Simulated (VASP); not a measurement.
# Cs2AgBiBr6 (Fm-3m) in VASP: further runs, part 2 of 2

VASP 6.6.1. Earlier steps stand in the parts before.

### Step 4. Single point, PBE-based global hybrid with 40 % exact exchange

The input, POSCAR:

```
Cs2AgBiBr6
1.0
    0.0000000000      5.7441480000      5.7441480000
    5.7441480000      0.0000000000      5.7441480000
    5.7441480000      5.7441480000      0.0000000000
Cs Ag Bi Br
2 1 1 6
Direct
    0.7500000000      0.7500000000      0.7500000000
    0.2500000000      0.2500000000      0.2500000000
    0.5000000000      0.5000000000      0.5000000000
    0.0000000000      0.0000000000      0.0000000000
    0.7491940000      0.2508060000      0.2508060000
    0.2508060000      0.2508060000      0.7491940000
    0.2508060000      0.7491940000      0.7491940000
    0.2508060000      0.7491940000      0.2508060000
    0.7491940000      0.2508060000      0.7491940000
    0.7491940000      0.7491940000      0.2508060000
```

The input, INCAR.step1:

```
SYSTEM = Cs2AgBiBr6
  ALGO = Normal
  EDIFF = 1E-5
  ENCUT = 520
  GGA = PE
  ISIF = 2
  ISMEAR = 0
  LASPH = .TRUE.
  LCHARG = .FALSE.
  LREAL = .FALSE.
  LUSENCCL = .FALSE.
  LWAVE = .TRUE.
  NBANDS = 54
  NELM = 60
  PREC = Accurate
  SIGMA = 0.01
```

The input, INCAR.step2:

```
SYSTEM = Cs2AgBiBr6
  AEXX = 0.4
  ALGO = Normal
  EDIFF = 1E-6
  ENCUT = 520
  GGA = PE
  ISIF = 2
  ISMEAR = 0
  ISTART = 1
  LASPH = .TRUE.
  LCHARG = .FALSE.
  LHFCALC = .TRUE.
  LREAL = .FALSE.
  LUSENCCL = .FALSE.
  LWAVE = .FALSE.
  NBANDS = 54
  NELM = 60
  PREC = Accurate
  PRECFOCK = Fast
  SIGMA = 0.01
```

The input, KPOINTS:

```
k-points
0
G
  2 2 2
  0 0 0
```

Potentials or basis: VASP PAW PBE potentials, release 64 (Cs_sv, Ag, Bi_d, Br).

On the command line:

```sh
> cat potpaw_PBE.64/Cs_sv/POTCAR potpaw_PBE.64/Ag/POTCAR potpaw_PBE.64/Bi_d/POTCAR potpaw_PBE.64/Br/POTCAR > POTCAR
> cp INCAR.step1 INCAR
> mpirun -np 1 vasp_std > vasp.out
> cp INCAR.step2 INCAR
> mpirun -np 1 vasp_std > vasp.out
```

OUTCAR:

```text
SYSTEM = Cs2AgBiBr6
   AEXX = 0.4
   EDIFF = 1E-6
   ENCUT = 520
   GGA = PE
   ISIF = 2
   ISMEAR = 0
   ISTART = 1
   LASPH = .TRUE.
   LHFCALC = .TRUE.
   LREAL = .FALSE.
   NELM = 60
   PREC = Accurate
   PRECFOCK = Fast

 ion  position               nearest neighbor table
   1  0.750  0.750  0.750-
   2  0.250  0.250  0.250-
   3  0.500  0.500  0.500-   5 2.86   6 2.86   7 2.86   8 2.86   9 2.86  10 2.86
   4  0.000  0.000  0.000-   5 2.88   6 2.88   7 2.88   8 2.88   9 2.88  10 2.88
   5  0.749  0.251  0.251-   3 2.86   4 2.88
   6  0.251  0.251  0.749-   3 2.86   4 2.88
   7  0.251  0.749  0.749-   3 2.86   4 2.88
   8  0.251  0.749  0.251-   3 2.86   4 2.88
   9  0.749  0.251  0.749-   3 2.86   4 2.88
  10  0.749  0.749  0.251-   3 2.86   4 2.88

  LATTYP: Found a face centered cubic cell.
 ALAT       =    11.4882960000

  Lattice vectors:

 A1 = (   0.0000000000,   5.7441480000,   5.7441480000)
[... 184 lines left out ...]
 Fermi energy:        -0.8734831387

 k-point     1 :       0.0000    0.0000    0.0000
  band No.  band energies     occupation
      1     -27.0424      2.00000
      2     -27.0424      2.00000
      3     -26.9954      2.00000
      4     -26.9954      2.00000
      5     -26.9954      2.00000
      6     -23.9604      2.00000
[... 160 lines left out ...]
     53       8.4232      0.00000
     54       8.6668      0.00000

------------------------ aborting loop because EDIFF is reached ----------------------------------------

  FORCE on cell =-STRESS in cart. coord.  units (eV):
  Direction    XX          YY          ZZ          XY          YZ          ZX
  --------------------------------------------------------------------------------------
  -------------------------------------------------------------------------------------
  Total       -2.1668497     -2.1668497     -2.1668497     -0.0000000      0.0000000      0.0000000
  in kB       -9.1586721     -9.1586721     -9.1586721     -0.0000000      0.0000000      0.0000000
  external PRESSURE =      -9.1586721 kB  Pullay stress =       0.0000000 kB

 VOLUME and BASIS-vectors are now :
 -----------------------------------------------------------------------------
  energy-cutoff  :      520.00
  volume of cell :      379.06
      direct lattice vectors                 reciprocal lattice vectors
     0.000000000  5.744148000  5.744148000    -0.087045111  0.087045111  0.087045111
     5.744148000  0.000000000  5.744148000     0.087045111 -0.087045111  0.087045111
     5.744148000  5.744148000  0.000000000     0.087045111  0.087045111 -0.087045111

 POSITION                                       TOTAL-FORCE (eV/Angst)
 -----------------------------------------------------------------------------------
      8.61622      8.61622      8.61622        -0.000000     -0.000000     -0.000000
      2.87207      2.87207      2.87207         0.000000     -0.000000      0.000000
      5.74415      5.74415      5.74415        -0.000000     -0.000000      0.000000
      0.00000      0.00000      0.00000        -0.000000     -0.000000     -0.000000
      2.88133      5.74415      5.74415        -0.290028     -0.000000      0.000000
      5.74415      5.74415      2.88133        -0.000000     -0.000000     -0.290028
      8.60696      5.74415      5.74415         0.290028     -0.000000      0.000000
      5.74415      2.88133      5.74415        -0.000000     -0.290028      0.000000
      5.74415      8.60696      5.74415        -0.000000      0.290028      0.000000
      5.74415      5.74415      8.60696        -0.000000     -0.000000      0.290028
 -----------------------------------------------------------------------------------
    total drift:                                0.000008     -0.000025      0.000004

  FREE ENERGIE OF THE ION-ELECTRON SYSTEM (eV)
  ---------------------------------------------------
  free  energy   TOTEN  =       -44.2755101692 eV

  energy  without entropy=      -44.2755101692  energy(sigma->0) =      -44.27551017
```

OSZICAR.step1:

```text
N       E                     dE             d eps       ncg     rms          rms(c)
DAV:   1     0.711119057838E+03    0.71112E+03   -0.36466E+04   340   0.138E+03
DAV:   2     0.486862936811E+02   -0.66243E+03   -0.63954E+03   394   0.288E+02
DAV:   3    -0.283788543784E+02   -0.77065E+02   -0.76545E+02   386   0.114E+02
DAV:   4    -0.308824572291E+02   -0.25036E+01   -0.24901E+01   384   0.251E+01
DAV:   5    -0.309626143942E+02   -0.80157E-01   -0.80104E-01   456   0.404E+00    0.708E+00
DAV:   6    -0.295284712314E+02    0.14341E+01   -0.24101E+00   424   0.830E+00    0.470E+00
DAV:   7    -0.294348605996E+02    0.93611E-01   -0.11638E+00   392   0.382E+00    0.224E+00
DAV:   8    -0.294434493302E+02   -0.85887E-02   -0.11757E-01   384   0.169E+00    0.510E-01
DAV:   9    -0.294444707058E+02   -0.10214E-02   -0.12108E-02   432   0.600E-01    0.140E-01
DAV:  10    -0.294453952475E+02   -0.92454E-03   -0.21409E-03   368   0.177E-01    0.967E-02
DAV:  11    -0.294457512267E+02   -0.35598E-03   -0.42458E-04   400   0.889E-02    0.185E-02
DAV:  12    -0.294457671001E+02   -0.15873E-04   -0.40584E-05   392   0.289E-02    0.125E-02
DAV:  13    -0.294457750099E+02   -0.79098E-05   -0.32066E-05   304   0.189E-02
   1 F= -.29445775E+02 E0= -.29445775E+02  d E =-.118117E-58
```

It took 65 s on 1 × NVIDIA H100 80GB with 1 thread of AMD EPYC 7R13 (Zen 3), shared host; peak memory 1.4 GiB.

Results:

| Property | Result |
| --- | --- |
| Free energy | -44.2755 eV |
| Pressure | -0.9 GPa |
| Largest force | 0.290 eV/Å |
| Band gap on the k mesh | 3.96 eV (least direct gap 5.15 eV) |

Forces on the atoms (eV/Å):
```
Cs   0.000  0.000  0.000
Cs   0.000  0.000  0.000
Ag   0.000  0.000  0.000
Bi   0.000  0.000  0.000
Br  -0.290  0.000  0.000
Br   0.000  0.000 -0.290
Br   0.290  0.000  0.000
Br   0.000 -0.290  0.000
Br   0.000  0.290  0.000
Br   0.000  0.000  0.290
```

Levels at points of the mesh, in eV from the valence-band top:
| k point | band 40 | band 41 | band 42 | band 43 | band 44 | band 45 | band 46 | band 47 |
| --- | --- | --- | --- | --- | --- | --- | --- | --- |
| (0.00, 0.00, 0.00) | -1.32 | -1.32 | -0.88 | -0.88 | 4.92 | 4.92 | 4.92 | 6.43 |
| (0.50, 0.00, 0.00) | -1.58 | -1.42 | -1.42 | -1.18 | 3.96 | 6.18 | 6.18 | 7.82 |
| (0.50, 0.50, 0.00) | -1.81 | -1.33 | -0.88 | 0.00 | 5.38 | 5.38 | 5.74 | 7.50 |

Caveat: the k points lie up to 0.47 Å⁻¹ apart; the PAW data sets were made with another functional, which shifts forces and pressure a little; spin-orbit coupling is left out, which moves the levels of the heavy elements.

### Step 5. Single point, PBE-based global hybrid with 60 % exact exchange

POSCAR is that of step 4.

The input, INCAR.step1:

```
PREC     = Accurate       # precision mode
ENCUT    = 520            # plane-wave cutoff, eV
EDIFF    = 1E-5           # SCF threshold, eV
ISMEAR   = 0              # smearing method
SIGMA    = 0.01           # smearing width, eV
LREAL    = False          # projectors in reciprocal space
LASPH    = True           # aspherical terms in the spheres
NELM     = 60             # most SCF steps
ALGO     = Normal         # electronic algorithm
ISIF     = 2              # what is computed and relaxed
LWAVE    = True           # write WAVECAR
LCHARG   = False          # write CHGCAR
GGA      = PE             # functional
NBANDS   = 54             # bands
LUSENCCL = False
```

The input, INCAR.step2:

```
PREC     = Accurate       # precision mode
ENCUT    = 520            # plane-wave cutoff, eV
EDIFF    = 1E-6           # SCF threshold, eV
ISMEAR   = 0              # smearing method
SIGMA    = 0.01           # smearing width, eV
LREAL    = False          # projectors in reciprocal space
LASPH    = True           # aspherical terms in the spheres
NELM     = 60             # most SCF steps
ALGO     = Normal         # electronic algorithm
ISIF     = 2              # what is computed and relaxed
LWAVE    = False          # write WAVECAR
LCHARG   = False          # write CHGCAR
GGA      = PE             # functional
LHFCALC  = True           # exact exchange
AEXX     = 0.6            # exact-exchange fraction
PRECFOCK = Fast         
ISTART   = 1            
NBANDS   = 54             # bands
LUSENCCL = False
```

The input, KPOINTS:

```
regular mesh
0
Gamma
  2 2 2
```

On the command line:

```sh
> cat potpaw_PBE.64/Cs_sv/POTCAR potpaw_PBE.64/Ag/POTCAR potpaw_PBE.64/Bi_d/POTCAR potpaw_PBE.64/Br/POTCAR > POTCAR
> cp INCAR.step1 INCAR
> mpirun -np 1 vasp_std > vasp.out
> cp INCAR.step2 INCAR
> mpirun -np 1 vasp_std > vasp.out
```

It took 70 s on 1 × NVIDIA H100 80GB with 1 thread of AMD EPYC 7R13 (Zen 3), shared host; peak memory 1.4 GiB.

Results (log left out):

| Item | Value |
| --- | --- |
| Free energy | -52.1526 eV |
| Pressure | -1.4 GPa |
| Largest force | 0.405 eV/Å |
| Band gap on the k mesh | 5.37 eV (least direct gap 6.52 eV) |

Forces in eV/Å, atoms in the order of the input:
```
Cs   0.000  0.000  0.000
Cs   0.000  0.000  0.000
Ag   0.000  0.000  0.000
Bi   0.000  0.000  0.000
Br  -0.405  0.000  0.000
Br   0.000  0.000 -0.405
Br   0.405  0.000  0.000
Br   0.000 -0.405  0.000
Br   0.000  0.405  0.000
Br   0.000  0.000  0.405
```

Levels at points of the mesh, in eV from the valence-band top:
```
           k point  band 39  band 40  band 41  band 42  band 43  band 44  band 45  band 46  band 47  band 48
(0.00, 0.00, 0.00)    -1.49    -1.49    -1.49    -1.05    -1.05     6.28     6.28     6.28     7.83     8.91
(0.50, 0.00, 0.00)    -1.74    -1.74    -1.61    -1.61    -1.15     5.37     7.56     7.56     9.24     9.44
(0.50, 0.50, 0.00)    -2.04    -2.04    -1.50    -1.06     0.00     6.77     6.77     7.13     9.16     9.57
```

Caveat: the k points lie up to 0.47 Å⁻¹ apart; the PAW data sets were made with another functional, which shifts forces and pressure a little; spin-orbit coupling is left out, which moves the levels of the heavy elements.

### Step 6. Summary

```tsv
level	U	grid for exact exchange (PRECFOCK)	share of exact exchange	gap on the mesh (eV)	pressure (GPa)	largest force (eV/Å)
PBE+U	Ag d U = 1.0 eV	-	-	1.41	0.2	0.02
PBE+U	Ag d U = 5.0 eV	-	-	1.71	0.2	0.05
PBE-based global hybrid with 40 % exact exchange	-	Fast	0.4	3.96	-0.9	0.29
PBE-based global hybrid with 60 % exact exchange	-	Fast	0.6	5.37	-1.4	0.41
```

Alike in all rows: task single point; potentials or basis VASP PAW PBE potentials, release 64 (Cs_sv, Ag, Bi_d, Br); no spin polarisation; cell as given; k mesh 2 × 2 × 2; cutoff (eV) 520; smearing gaussian 0.01 eV.

Caveats: all runs use coarse meshes; spin-orbit coupling is left out, which moves the levels of the heavy elements; the PAW data sets were made with another functional, which shifts forces and pressure a little (at least some runs).

Absolute energies hang on the potentials; compare differences alone.
